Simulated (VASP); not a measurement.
# MgB: pressure against volume, fitted and tested on a withheld row

System: MgB, 1 Mg and 1 B in the cell, space group P-6m2. It takes the structure of a Materials Project entry for MgAl (space group 187 there), with some of its atoms replaced by other elements, volume scaled by an estimate. From the study “MgB with SCAN + D3: from relaxation to properties”.

Method: SCAN with D3; plane waves and PAW (Mg, B); invented cell (VASP 6.6.1). Settings shared by all rows: PAW datasets (Mg, B), PAW release PBE 64, 9×9×6 k-mesh, ENCUT 420 eV, ISMEAR -1, SIGMA 0.05 eV. The other levels ran on the cell relaxed with SCAN + D3, and without spin-orbit coupling unless named. The k-sampling is coarse for a metal, so the Fermi level, pressures and the shape of the cell carry errors. With an odd electron count and no spin the cell is a metal by construction. Modes at Γ alone can't show that the crystal is stable at other wave vectors. All values are for a static lattice at zero temperature.

Each row is one run; the cell is scaled evenly and the fractional positions agree within 0.0002.

Computed values, one withheld:

```tsv
volume (Å³/atom)	pressure (GPa)
12.384	6.01
12.648	3.81
12.911	1.82
13.174	0.02
13.438	?
13.701	-3.07
13.965	-4.39
```

Fit the rows given and predict the pressure at volume = 13.438 Å³/atom.

**Law.** The bulk modulus is B = −dP/d ln V, and it changes with volume, so the pressure is fitted as a parabola in u = ln(V/13.174). In symbols, P = c0 + c1 u + c2 u², with pressure in GPa.

**Fit.** Least squares on 6 rows gives c0 = 0.019267, c1 = -85.8754 and c2 = 177.176.

```tsv
volume (Å³/atom)	u	computed	fit	computed − fit
12.384	-0.06184	6.01	6.007	0.003
12.648	-0.040746	3.81	3.813	-0.003
12.911	-0.020166	1.82	1.823	-0.003
13.174	0	0.02	0.019	0.001
13.701	0.039224	-3.07	-3.076	0.006
13.965	0.058309	-4.39	-4.386	-0.004
```

At V = 13.174, where u = 0, the slope gives B = −dP/d ln V = 85.9 GPa. The fit crosses zero pressure at u = 2.2e-4, V = 13.18 Å³/atom.

Shape and fractional positions are held, so this modulus can lie above that of a cell free to relax.

**Prediction.** At volume = 13.438 Å³/atom, u = 0.019841, so the law predicts -1.615 GPa. The computed value is -1.61 GPa, within one unit of its last digit of the prediction. The row lies between fitted rows, so this is an interpolation. The miss is of the size of the rounding of the printed values.

Wall times in the study that this comes from, which may hold more runs than are used here (VASP, SCF, SCAN with dispersion, MgB, 2 atoms, k-mesh 9×9×6, cutoff 420 eV): 6 runs, 12 to 22 s each, on 1 MPI rank of Intel Xeon 6975P-C (Granite Rapids), shared host.

[Lines on the potential files, build, host, timing and source positions are cut from VASP's logs without a mark.]

[Logs are printed without paths, hosts, clocks, repeated set-up lines and the standing remarks that a program may print on its own settings, such as how far it seeks lower states.]

[Hosts, paths, dates, database ids (printed as entryN), source tags and the programs' standing remarks are cut or masked in the printed files.]

[A measured line is paired with the nearest computed mode of its activity, which favours agreement.]

[In band tables of VASP the shares of atoms and orbitals are scaled to a sum of 1 inside the atoms' spheres.]
